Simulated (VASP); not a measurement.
# ScIn3 (P4/mmm) in VASP: notebook, part 2 of 3

VASP 6.6.1. Earlier steps stand in the parts before.

### Step 3. Electric field gradients, PBEsol (equal xx and yy strain of -1 %)

Input file INCAR:

```
PREC = Accurate
ENCUT = 520
EDIFF = 1E-8
ISMEAR = -1
SIGMA = 0.08
LREAL = False
LASPH = True
NELM = 80
ALGO = Normal
ISIF = 2
LWAVE = False
LCHARG = False
GGA = PS
LEFG = True
NBANDS = 33
```

Input file KPOINTS:

```
regular mesh
0
Gamma
  8 8 8
```

Input file POSCAR:

```
ScIn3
1.0
    4.4154000000      0.0000000000      0.0000000000
    0.0000000000      4.4154000000      0.0000000000
    0.0000000000      0.0000000000      4.4600000000
Sc In
1 3
Direct
    0.0000000000      0.0000000000      0.0000000000
    0.0000000000      0.5000000000      0.5000000000
    0.5000000000      0.0000000000      0.5000000000
    0.5000000000      0.5000000000      0.0000000000
```

Potentials or basis: VASP PAW PBE potentials, release 64 (Sc_sv, In_d).

Launch:

```
$ cat potpaw_PBE.64/Sc_sv/POTCAR potpaw_PBE.64/In_d/POTCAR > POTCAR
$ mpirun -np 1 vasp_std > vasp.out
```

OUTCAR:

```text
PREC = Accurate
   ENCUT = 520
   EDIFF = 1E-8
   ISMEAR = -1
   LREAL = False
   LASPH = True
   NELM = 80
   ISIF = 2
   GGA = PS

 ion  position               nearest neighbor table
   1  0.000  0.000  0.000-   4 3.12   4 3.12   4 3.12   4 3.12   3 3.14   2 3.14   3 3.14   2 3.14
                             3 3.14   2 3.14   3 3.14   2 3.14
   2  0.000  0.500  0.500-   3 3.12   3 3.12   3 3.12   3 3.12   4 3.14   1 3.14   1 3.14   1 3.14
                             4 3.14   4 3.14   4 3.14   1 3.14
   3  0.500  0.000  0.500-   2 3.12   2 3.12   2 3.12   2 3.12   4 3.14   1 3.14   4 3.14   4 3.14
                             1 3.14   4 3.14   1 3.14   1 3.14
   4  0.500  0.500  0.000-   1 3.12   1 3.12   1 3.12   1 3.12   3 3.14   2 3.14   3 3.14   3 3.14
                             3 3.14   2 3.14   2 3.14   2 3.14

  LATTYP: Found a simple tetragonal cell.
 ALAT       =     4.4154000000
 C/A-ratio  =     1.0101010101

  Lattice vectors:

 A1 = (   4.4154000000,   0.0000000000,   0.0000000000)
 A2 = (   0.0000000000,   4.4154000000,   0.0000000000)
 A3 = (   0.0000000000,   0.0000000000,   4.4600000000)

Analysis of symmetry for initial positions (statically):
=====================================================================
 Subroutine PRICEL returns:
 Original cell was already a primitive cell.

 Routine SETGRP: Setting up the symmetry group for a
 simple tetragonal supercell.

 Subroutine GETGRP returns: Found 16 space group operations
 (whereof 16 operations were pure point group operations)
 out of a pool of 16 trial point group operations.

The static configuration has the point symmetry D_4h.

Analysis of symmetry for dynamics (positions and initial velocities):
=====================================================================
 Subroutine PRICEL returns:
 Original cell was already a primitive cell.

 Routine SETGRP: Setting up the symmetry group for a
 simple tetragonal supercell.

 Subroutine GETGRP returns: Found 16 space group operations
 (whereof 16 operations were pure point group operations)
 out of a pool of 16 trial point group operations.

The dynamic configuration has the point symmetry D_4h.

 Subroutine INISYM returns: Found 16 space group operations
 (whereof 16 operations are pure point group operations),
 and found     1 'primitive' translations

----------------------------------------------------------------------------------------

                                     Primitive cell

  volume of cell :      86.9511

  direct lattice vectors                    reciprocal lattice vectors
     4.415400000  0.000000000  0.000000000     0.226480047  0.000000000  0.000000000
     0.000000000  4.415400000  0.000000000     0.000000000  0.226480047  0.000000000
     0.000000000  0.000000000  4.460000000     0.000000000  0.000000000  0.224215247

  length of vectors
     4.415400000  4.415400000  4.460000000     0.226480047  0.226480047  0.224215247

  position of ions in fractional coordinates (direct lattice)
     0.000000000  0.000000000  0.000000000
     0.000000000  0.500000000  0.500000000
     0.500000000  0.000000000  0.500000000
     0.500000000  0.500000000  0.000000000

  ion indices of the primitive-cell ions
   primitive index   ion index
                 1           1
[... 94 lines left out ...]
     AMIX     =   0.40;   BMIX     =  1.00
     AMIX_MAG =   1.60;   BMIX_MAG =  1.00
  volume/ion in A,a.u.               =      21.74       146.69
  Fermi-wavevector in a.u.,A,eV,Ry     =   1.361361  2.572599 25.215714  1.853303
  Thomas-Fermi vector in A             =   2.487943
   LORBIT       =      0    0 simple, 1 ext, 2 COOP (PROOUT), +10 PAW based schemes
   GGA     = PS    functional components
   LHFCALC =     F    Hartree Fock is set to
   AEXX    =    0.0000 exact exchange contribution
   IVDW    =     0    specifies the selected vdW correction
   LEPSILON=     F    determine dielectric tensor
   LRPA    =     F    only Hartree local field effects (RPA)
 non-spin polarized calculation
  energy-cutoff  :      520.00
  volume of cell :       86.95
 maximum number of plane-waves:      2368
 NGX is ok and might be reduce to    36
   NGX = 17   NGY = 17   NGZ = 17

 number of electron      49.9999990 magnetization

 Free energy of the ion-electron system (eV)
  ---------------------------------------------------
  ext. energy  EPLUGINS =         0.00000000
  ---------------------------------------------------
  free energy    TOTEN  =       -17.05828358 eV

  energy without entropy =      -17.02214121  energy(sigma->0) =      -17.04021239

 E-fermi :   8.4563     XC(G=0): -11.1170

 val. band max:        8.4449881637   @ k =   0.0000   0.0000   0.3750
 cond. band min:       8.4620550234   @ k =   0.5000   0.2500   0.0000
 fundamental gap:      0.0170668597
 Fermi energy:         8.4562619203

 k-point     1 :       0.0000    0.0000    0.0000
  band No.  band energies     occupation
      1     -41.1528      2.00000
      2     -19.9066      2.00000
      3     -19.8996      2.00000
      4     -19.8996      2.00000
      5      -6.6232      2.00000
      6      -6.6037      2.00000
[... 853 lines left out ...]
     32      12.6558      0.00000
     33      13.2490      0.00000

 [... further k-points ...]

------------------------ aborting loop because EDIFF is reached ----------------------------------------

  FORCE on cell =-STRESS in cart. coord.  units (eV):
  Direction    XX          YY          ZZ          XY          YZ          ZX
  --------------------------------------------------------------------------------------
  -------------------------------------------------------------------------------------
  Total        0.6912733      0.6912733      0.3665979      0.0000000      0.0000000      0.0000000
  in kB       12.7375346     12.7375346      6.7550034      0.0000000      0.0000000      0.0000000
  external PRESSURE =      10.7433575 kB  Pullay stress =       0.0000000 kB

 VOLUME and BASIS-vectors are now :
 -----------------------------------------------------------------------------
  energy-cutoff  :      520.00
  volume of cell :       86.95
      direct lattice vectors                 reciprocal lattice vectors
     4.415400000  0.000000000  0.000000000     0.226480047  0.000000000  0.000000000
     0.000000000  4.415400000  0.000000000     0.000000000  0.226480047  0.000000000
     0.000000000  0.000000000  4.460000000     0.000000000  0.000000000  0.224215247

 POSITION                                       TOTAL-FORCE (eV/Angst)
 -----------------------------------------------------------------------------------
      0.00000      0.00000      0.00000         0.000000      0.000000      0.000000
      0.00000      2.20770      2.23000         0.000000      0.000000      0.000000
      2.20770      0.00000      2.23000         0.000000      0.000000      0.000000
      2.20770      2.20770      0.00000         0.000000      0.000000      0.000000
 -----------------------------------------------------------------------------------
    total drift:                                0.000000      0.000000      0.000000

  FREE ENERGIE OF THE ION-ELECTRON SYSTEM (eV)
  ---------------------------------------------------
  free  energy   TOTEN  =       -17.0582835761 eV

  energy  without entropy=      -17.0221412059  energy(sigma->0) =      -17.04021239

 Electric field gradients (V/A^2)
---------------------------------------------------------------------
 ion       V_xx      V_yy      V_zz      V_xy      V_xz      V_yz
---------------------------------------------------------------------
   1      -0.744    -0.744     1.487    -0.000    -0.000    -0.000
   2      95.655   -49.261   -46.394     0.000    -0.000    -0.000
   3     -49.261    95.655   -46.394     0.000    -0.000     0.000
   4     -50.801   -50.801   101.601    -0.000    -0.000     0.000
---------------------------------------------------------------------

 Electric field gradients after diagonalization (V/A^2)
 (convention: |V_zz| > |V_xx| > |V_yy|)
----------------------------------------------------------------------
 ion       V_xx      V_yy      V_zz     asymmetry (V_yy - V_xx)/ V_zz
----------------------------------------------------------------------
   1      -0.744    -0.744     1.487       0.000
   2     -49.261   -46.394    95.655       0.030
   3     -49.261   -46.394    95.655       0.030
   4     -50.801   -50.801   101.601       0.000
----------------------------------------------------------------------

           NMR quadrupolar parameters

 Cq : quadrupolar parameter    Cq=e*Q*V_zz/h
 eta: asymmetry parameters     (V_yy - V_xx)/ V_zz
 Q  : nuclear electric quadrupole moment in mb (millibarn)
----------------------------------------------------------------------
 ion       Cq(MHz)       eta       Q (mb)
----------------------------------------------------------------------
   1       0.004       0.000       1.000
   2       0.231       0.030       1.000
   3       0.231       0.030       1.000
   4       0.246       0.000       1.000
----------------------------------------------------------------------
```

stdout:

```text
POSCAR found type information on POSCAR ScIn
 POSCAR found :  2 types and       4 ions
 scaLAPACK will be used
 -----------------------------------------------------------------------------
|                                                                             |
|                                                                             |
|     You enforced a specific xc type in the INCAR file but a different       |
|     I HOPE YOU KNOW WHAT YOU ARE DOING!                                     |
|                                                                             |
 -----------------------------------------------------------------------------

 LDA part: xc-table for (Slater+PW92), standard interpolation
 POSCAR, INCAR and KPOINTS ok, starting setup
 FFT: planning ... GRIDC
 FFT: planning ... GRID_SOFT
 FFT: planning ... GRID
 WAVECAR not read
 entering main loop
ion   1

ion   2

ion   3

ion   4
```

Wall time 2.8 min (1 thread of Intel Xeon Platinum 8488C (Sapphire Rapids), shared host); peak memory 0.32 GiB.

What came out:

```yaml
Free_energy: -17.0583 eV
Pressure: 1.1 GPa
Band_gap_on_the_k_mesh: zero (bands 25 and 26 overlap by 3.29 eV)
Largest_electric_field_gradient_by_atom: Sc +1.5; In +95.7, +101.6 (each value once) V/Å²
```

Stress tensor (GPa, compression positive):
```
1.27 0.00 0.00
0.00 1.27 0.00
0.00 0.00 0.68
```

Levels at points of the mesh, in eV from the Fermi level:
| k point | band 22 | band 23 | band 24 | band 25 | band 26 | band 27 | band 28 | band 29 |
| --- | --- | --- | --- | --- | --- | --- | --- | --- |
| (0.00, 0.00, 0.00) | -2.54 | -2.13 | -2.01 | -2.01 | 1.38 | 1.38 | 1.40 | 2.48 |
| (0.50, 0.00, 0.00) | -1.56 | -1.47 | -1.00 | -0.98 | 1.18 | 1.28 | 1.30 | 1.38 |
| (0.50, 0.50, 0.00) | -5.96 | -4.18 | -0.44 | -0.44 | 1.03 | 1.61 | 1.67 | 1.99 |
| (0.00, 0.00, 0.50) | -1.49 | -1.49 | -0.96 | -0.90 | 1.19 | 1.27 | 1.27 | 1.40 |
| (0.50, 0.00, 0.50) | -5.99 | -4.18 | -0.41 | -0.38 | 1.15 | 1.56 | 1.64 | 2.07 |
| (0.50, 0.50, 0.50) | -4.94 | -4.31 | -3.11 | -3.08 | -3.08 | 1.39 | 1.88 | 1.91 |

Electric field gradients, principal values (V/Å²):
| atom | least | middle | greatest (by size) |
| --- | --- | --- | --- |
| 1 Sc | -0.744 | -0.744 | 1.487 |
| 2 In | -46.394 | -49.261 | 95.655 |
| 3 In | -46.394 | -49.261 | 95.655 |
| 4 In | -50.801 | -50.801 | 101.601 |

Caveat: the cell differs from its parent crystal (equal xx and yy strain of -1 %); without QUAD_EFG the Cq values of the log hold for a quadrupole moment of 1 mb, not for the nuclei; the PAW data sets were made with another functional, which shifts forces and pressure a little; spin-orbit coupling is left out, which moves the levels of the heavy elements.

(Part 2 of 3 ends here.)

The gap in the log of VASP goes by the Fermi energy; the results here count the filled bands.